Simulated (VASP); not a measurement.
# Ca3GeN (P4/mmm) in VASP: further runs, part 2 of 2

VASP 6.6.1. The steps go on from the part before.

**4. Single point, r2SCAN (uniaxial strain along c: +4.0 %, then relaxed in part)**

File POSCAR:

```
Ca3GeN
1.0
    4.7494224980      0.0000000000      0.0000000000
    0.0000000000      4.7494224980      0.0000000000
    0.0000000000      0.0000000000      4.9838320607
Ca Ge N
3 1 1
Direct
    0.0000000000      0.5000000000      0.5000000000
    0.5000000000      0.0000000000      0.5000000000
    0.5000000000      0.5000000000      0.0000000000
    0.0000000000      0.0000000000      0.0000000000
    0.5000000000      0.5000000000      0.5000000000
```

File INCAR.step1:

```
SYSTEM = Ca3GeN
PREC = Accurate
ENCUT = 520
ISMEAR = 0
SIGMA = 0.1
LREAL = .False.
LASPH = .True.
NELM = 60
NBANDS = 32
GGA = PE
ALGO = Normal
EDIFF = 1E-4
LWAVE = .True.
LCHARG = .False.
```

File INCAR.step2:

```
SYSTEM = Ca3GeN
PREC = Accurate
ENCUT = 520
EDIFF = 1E-6
ISMEAR = 0
SIGMA = 0.1
LREAL = .False.
LASPH = .True.
NELM = 60
ALGO = Normal
ISIF = 2
LWAVE = .False.
LCHARG = .False.
METAGGA = R2SCAN
LMIXTAU = .True.
NBANDS = 32
ISTART = 1
```

File KPOINTS:

```
regular mesh
0
Gamma
  8 8 8
  0 0 0
```

Potentials or basis: VASP PAW PBE potentials, release 64 (Ca_sv, Ge_d, N).

On the command line:

```
> cat potpaw_PBE.64/Ca_sv/POTCAR potpaw_PBE.64/Ge_d/POTCAR potpaw_PBE.64/N/POTCAR > POTCAR
> cp INCAR.step1 INCAR
> mpirun -np 1 vasp_std > vasp.out
> cp INCAR.step2 INCAR
> mpirun -np 1 vasp_std > vasp.out
```

OUTCAR:

```text
SYSTEM = Ca3GeN
   PREC = Accurate
   ENCUT = 520
   EDIFF = 1E-6
   ISMEAR = 0
   LREAL = .False.
   LASPH = .True.
   NELM = 60
   ISIF = 2
   METAGGA = R2SCAN
   ISTART = 1

 ion  position               nearest neighbor table
   1  0.000  0.500  0.500-   5 2.37   5 2.37
   2  0.500  0.000  0.500-   5 2.37   5 2.37
   3  0.500  0.500  0.000-
   4  0.000  0.000  0.000-
   5  0.500  0.500  0.500-   1 2.37   2 2.37   2 2.37   1 2.37

  LATTYP: Found a simple tetragonal cell.
 ALAT       =     4.7494224980
 C/A-ratio  =     1.0493553822

  Lattice vectors:

 A1 = (   4.7494224980,   0.0000000000,   0.0000000000)
 A2 = (   0.0000000000,   4.7494224980,   0.0000000000)
 A3 = (   0.0000000000,   0.0000000000,   4.9838320607)

Analysis of symmetry for initial positions (statically):
=====================================================================
 Subroutine PRICEL returns:
 Original cell was already a primitive cell.

 Routine SETGRP: Setting up the symmetry group for a
 simple tetragonal supercell.

 Subroutine GETGRP returns: Found 16 space group operations
 (whereof 16 operations were pure point group operations)
 out of a pool of 16 trial point group operations.

The static configuration has the point symmetry D_4h.

Analysis of symmetry for dynamics (positions and initial velocities):
=====================================================================
 Subroutine PRICEL returns:
 Original cell was already a primitive cell.

 Routine SETGRP: Setting up the symmetry group for a
 simple tetragonal supercell.

 Subroutine GETGRP returns: Found 16 space group operations
 (whereof 16 operations were pure point group operations)
 out of a pool of 16 trial point group operations.

The dynamic configuration has the point symmetry D_4h.

 Subroutine INISYM returns: Found 16 space group operations
 (whereof 16 operations are pure point group operations),
 and found     1 'primitive' translations

----------------------------------------------------------------------------------------

                                     Primitive cell

  volume of cell :     112.4204

  direct lattice vectors                    reciprocal lattice vectors
     4.749422498  0.000000000  0.000000000     0.210551915  0.000000000  0.000000000
     0.000000000  4.749422498  0.000000000     0.000000000  0.210551915  0.000000000
     0.000000000  0.000000000  4.983832061     0.000000000  0.000000000  0.200648816

  length of vectors
     4.749422498  4.749422498  4.983832061     0.210551915  0.210551915  0.200648816

  position of ions in fractional coordinates (direct lattice)
     0.000000000  0.500000000  0.500000000
     0.500000000  0.000000000  0.500000000
     0.500000000  0.500000000  0.000000000
     0.000000000  0.000000000  0.000000000
     0.500000000  0.500000000  0.500000000

  ion indices of the primitive-cell ions
   primitive index   ion index
                 1           1
[... 22 lines left out ...]

  Shift w.r.t. Gamma in fractional coordinates (k-lattice)
     0.000000000  0.000000000  0.000000000

 Subroutine IBZKPT returns following result:
 ===========================================

 Found     75 irreducible k-points:

 Following reciprocal coordinates:
            Coordinates               Weight
  0.000000  0.000000  0.000000      1.000000
  0.125000  0.000000  0.000000      4.000000
  0.250000  0.000000  0.000000      4.000000
  0.375000  0.000000  0.000000      4.000000
  0.500000  0.000000  0.000000      2.000000
  0.125000  0.125000  0.000000      4.000000
[... 16 lines left out ...]
  0.375000  0.125000  0.125000     16.000000
  0.500000  0.125000  0.125000      8.000000
 [... further k-points ...]
   k-points           NKPTS =     75   k-points in BZ     NKDIM =     75   number of bands    NBANDS=     32
   number of dos      NEDOS =    301   number of ions     NIONS =      5
   total plane-waves  NPLWV =  51840
   dimension x,y,z NGX =    36 NGY =   36 NGZ =   40
   dimension x,y,z NGXF=    72 NGYF=   72 NGZF=   80
   ions per type =               3   1   1
   NGX,Y,Z   is equivalent  to a cutoff of  12.60, 12.60, 13.34 a.u.
   NGXF,Y,Z  is equivalent  to a cutoff of  25.20, 25.20, 26.69 a.u.
 SYSTEM =  Ca3GeN
   PREC   = accura    normal or accurate (medium, high low for compatibility)
   ISTART =      1    job   : 0-new  1-cont  2-samecut
   ICHARG =      0    charge: 1-file 2-atom 10-const
   ISPIN  =      1    spin polarized calculation?
   LNONCOLLINEAR =      F non collinear calculations
   LSORBIT =      F    spin-orbit coupling
   LASPH  =      T    aspherical Exc in radial PAW
   ENCUT  =  520.0 eV  38.22 Ry    6.18 a.u.   8.83  8.83  9.27*2*pi/ulx,y,z
   NELM   =     60;   NELMIN=  2; NELMDL=  0     # of ELM steps
   EDIFF  = 0.1E-05   stopping-criterion for ELM
   LREAL  =      F    real-space projection
   EDIFFG = 0.1E-04   stopping-criterion for IOM
   NSW    =      0    number of steps for IOM
   IBRION =     -1    ionic relax: 0-MD 1-quasi-New 2-CG
   NFREE  =      0    steps in history (QN), initial steepest desc. (CG)
   ISIF   =      2    stress and relaxation
   ISYM   =      2    0-nonsym 1-usesym 2-fastsym
   POTIM  = 0.5000    time-step for ionic-motion
   TEBEG  =    0.0;   TEEND  =   0.0 temperature during run
   PSTRESS=    0.0 pullay stress
   NELECT =      49.0000    total number of electrons
   NUPDOWN=      -1.0000    fix difference up-down
   EMIN   =  10.00;   EMAX   =-10.00  energy-range for DOS
   EFERMI =   0.00;   METHOD = LEGACY
   ISMEAR =     0;   SIGMA  =   0.10  broadening in eV -4-tet -1-fermi 0-gaus
   EFERMI_NEDOS =   21; number of points for ismear=-14 and -15
   IALGO  =     38    algorithm
   IMIX   =      4    mixing-type and parameters
     AMIX     =   0.40;   BMIX     =  1.00
     AMIX_MAG =   1.60;   BMIX_MAG =  1.00
  volume/ion in A,a.u.               =      22.48       151.73
  Fermi-wavevector in a.u.,A,eV,Ry     =   1.241248  2.345618 20.962446  1.540696
  Thomas-Fermi vector in A             =   2.375654
   LORBIT       =      0    0 simple, 1 ext, 2 COOP (PROOUT), +10 PAW based schemes
   METAGGA = R2SCAN    functional components
   LHFCALC =     F    Hartree Fock is set to
   AEXX    =    0.0000 exact exchange contribution
   IVDW    =     0    specifies the selected vdW correction
   LEPSILON=     F    determine dielectric tensor
   LRPA    =     F    only Hartree local field effects (RPA)
 non-spin polarized calculation
 Gauss-broadening in eV      SIGMA  =   0.10
  energy-cutoff  :      520.00
  volume of cell :      112.42
 maximum number of plane-waves:      3064
 NGX is ok and might be reduce to    36
   NGX = 17   NGY = 17   NGZ = 19

 number of electron      48.9999986 magnetization

 Free energy of the ion-electron system (eV)
  ---------------------------------------------------
  ext. energy  EPLUGINS =         0.00000000
  ---------------------------------------------------
  free energy    TOTEN  =       -48.38847091 eV

  energy without entropy =      -48.36984810  energy(sigma->0) =      -48.37915951

 E-fermi :   2.9346     XC(G=0): -10.0407

 val. band max:        2.9306689061   @ k =   0.2500   0.1250   0.2500
 cond. band min:       2.9349909455   @ k =   0.3750   0.0000   0.3750
 fundamental gap:      0.0043220394
 Fermi energy:         2.9345506718

 k-point     1 :       0.0000    0.0000    0.0000
  band No.  band energies     occupation
      1     -38.7643      2.00000
      2     -38.4988      2.00000
      3     -38.4357      2.00000
      4     -20.8102      2.00000
      5     -20.8059      2.00000
      6     -20.7829      2.00000
[... 829 lines left out ...]
     31       7.8191      0.00000
     32       8.1001      0.00000

 [... further k-points ...]

------------------------ aborting loop because EDIFF is reached ----------------------------------------

  FORCE on cell =-STRESS in cart. coord.  units (eV):
  Direction    XX          YY          ZZ          XY          YZ          ZX
  --------------------------------------------------------------------------------------
  -------------------------------------------------------------------------------------
  Total        0.2966001      0.2966001     -2.0706755      0.0000000      0.0000000      0.0000000
  in kB        4.2270447      4.2270447    -29.5105712      0.0000000      0.0000000      0.0000000
  external PRESSURE =      -7.0188272 kB  Pullay stress =       0.0000000 kB

 VOLUME and BASIS-vectors are now :
 -----------------------------------------------------------------------------
  energy-cutoff  :      520.00
  volume of cell :      112.42
      direct lattice vectors                 reciprocal lattice vectors
     4.749422498  0.000000000  0.000000000     0.210551915  0.000000000  0.000000000
     0.000000000  4.749422498  0.000000000     0.000000000  0.210551915  0.000000000
     0.000000000  0.000000000  4.983832061     0.000000000  0.000000000  0.200648816

 POSITION                                       TOTAL-FORCE (eV/Angst)
 -----------------------------------------------------------------------------------
      0.00000      2.37471      2.49192         0.000000      0.000000      0.000000
      2.37471      0.00000      2.49192         0.000000      0.000000      0.000000
      2.37471      2.37471      0.00000         0.000000      0.000000      0.000000
      0.00000      0.00000      0.00000         0.000000      0.000000      0.000000
      2.37471      2.37471      2.49192         0.000000      0.000000      0.000000
 -----------------------------------------------------------------------------------
    total drift:                                0.000000      0.000000      0.000000

  FREE ENERGIE OF THE ION-ELECTRON SYSTEM (eV)
  ---------------------------------------------------
  free  energy   TOTEN  =       -48.3884709140 eV

  energy  without entropy=      -48.3698480995  energy(sigma->0) =      -48.37915951
```

Wall time 8.5 min (1 thread of Intel Xeon 8259CL, shared host); peak memory 0.41 GiB.

What came out:

```yaml
Free_energy: -48.3885 eV
Pressure: -0.7 GPa
Band_gap_on_the_k_mesh: zero (an odd number of electrons rules out a gap without spin polarisation)
```

Levels at points of the mesh, in eV from the Fermi level:
```tsv
k point	band 23	band 24	band 25	band 26	band 27	band 28
(0.00, 0.00, 0.00)	0.92	1.10	1.10	1.38	1.51	2.51
(0.50, 0.00, 0.00)	-0.71	-0.15	0.09	2.54	3.14	3.51
(0.50, 0.50, 0.00)	-0.82	-0.82	-0.23	3.60	3.64	3.64
(0.00, 0.00, 0.50)	-0.64	0.13	0.13	2.45	3.15	3.75
(0.50, 0.00, 0.50)	-0.79	-0.74	-0.06	3.40	3.95	3.97
(0.50, 0.50, 0.50)	-0.82	-0.82	-0.68	3.02	3.02	3.43
```

Caveat: the cell differs from its parent crystal (uniaxial strain along c: +4.0 %, then relaxed in part); the PAW data sets were made with another functional, which shifts forces and pressure a little.

**5. Overview**

| cell | gap on the mesh (eV) | pressure (GPa) |
| --- | --- | --- |
| a = 4.844, b = 4.844, c = 4.600 Å, 5 atoms | none | 1.8 |
| a = 4.817, b = 4.817, c = 4.696 Å, 5 atoms | none | 1.1 |
| a = 4.749, b = 4.749, c = 4.984 Å, 5 atoms | none | -0.7 |

Alike in all rows: task single point; level r2SCAN; potentials or basis VASP PAW PBE potentials, release 64 (Ca_sv, Ge_d, N); no spin polarisation; k mesh 8 × 8 × 8; cutoff (eV) 520; smearing gaussian 0.1 eV.

Caveats: the PAW data sets were made with another functional, which shifts forces and pressure a little.

Total energies depend on the potentials used, so only differences within one code and one set of settings carry meaning.

The gap in the log of VASP goes by the Fermi energy; the results here count the filled bands.